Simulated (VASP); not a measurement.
Set up this calculation in VASP 6.6.1, as the native input.

- Task: single point
- Functional: r2SCAN
- Potentials or basis: VASP PAW PBE potentials, release 64 (Mn_pv, Co)
- Cutoff: 520 eV
- k mesh: 8 × 8 × 8, shifted
- Occupations: methfessel-paxton, width 0.05 eV
- Spin: collinear spin, ferrimagnetic start
- Starting moments: [4.8, -3.0] μB
- Dipole correction: no
- Further INCAR settings: ALGO = Normal; EDIFF = 1e-06; NBANDS = 22

Crystal: MnCo.

```
Mn Co
1.0
     2.85360    0.00000    0.00000
     0.00000    2.85360    0.00000
     0.00000    0.00000    2.85360
Mn Co
1 1
Direct
  0.00000 0.00000 0.00000
  0.50000 0.50000 0.50000
```

These files were run (other wordings do the same):

POSCAR

```
MnCo
1.0
    2.8536000000      0.0000000000      0.0000000000
    0.0000000000      2.8536000000      0.0000000000
    0.0000000000      0.0000000000      2.8536000000
Mn Co
1 1
Direct
    0.0000000000      0.0000000000      0.0000000000
    0.5000000000      0.5000000000      0.5000000000
```

INCAR.step1

```
SYSTEM = MnCo
PREC = Accurate
ENCUT = 520
ISMEAR = 1
SIGMA = 0.05
LREAL = .False.
LASPH = .True.
NELM = 150
ISPIN = 2
MAGMOM = 4.8 -3
LMAXMIX = 4
NBANDS = 22
GGA = PE
ALGO = Normal
EDIFF = 1E-4
LWAVE = .True.
LCHARG = .False.
```

INCAR.step2

```
SYSTEM = MnCo
PREC = Accurate
ENCUT = 520
EDIFF = 1E-6
ISMEAR = 1
SIGMA = 0.05
LREAL = .False.
LASPH = .True.
NELM = 150
ALGO = Normal
ISIF = 2
LWAVE = .False.
LCHARG = .True.
ISPIN = 2
MAGMOM = 4.8 -3
LORBIT = 11
LMAXMIX = 4
METAGGA = R2SCAN
LMIXTAU = .True.
LELF = .True.
LVHAR = .True.
NBANDS = 22
ISTART = 1
```

KPOINTS

```
Automatic mesh
0
Gamma
  8 8 8
  0.5 0.5 0.5
```

Potentials or basis: VASP PAW PBE potentials, release 64 (Mn_pv, Co).

Run with:

```sh
$ cat potpaw_PBE.64/Mn_pv/POTCAR potpaw_PBE.64/Co/POTCAR > POTCAR
$ cp INCAR.step1 INCAR
$ mpirun -np 1 vasp_std > vasp.out
$ cp INCAR.step2 INCAR
$ mpirun -np 1 vasp_std > vasp.out
```

It gave:

| Property | Result |
| --- | --- |
| Pressure | -1.7 GPa |
| Net moment | 4.18 μB per cell |
| Site moments | Mn +3.14; Co +1.10 μB |
| Valence electrons inside the program's atomic spheres | Mn 11.73; Co 8.35 |

Caveat: the PAW data sets were made with another functional, which shifts forces and pressure a little.

It took 68 s on 1 thread of Intel Xeon 6975P-C, with other jobs on the host, peak memory 0.17 GiB.
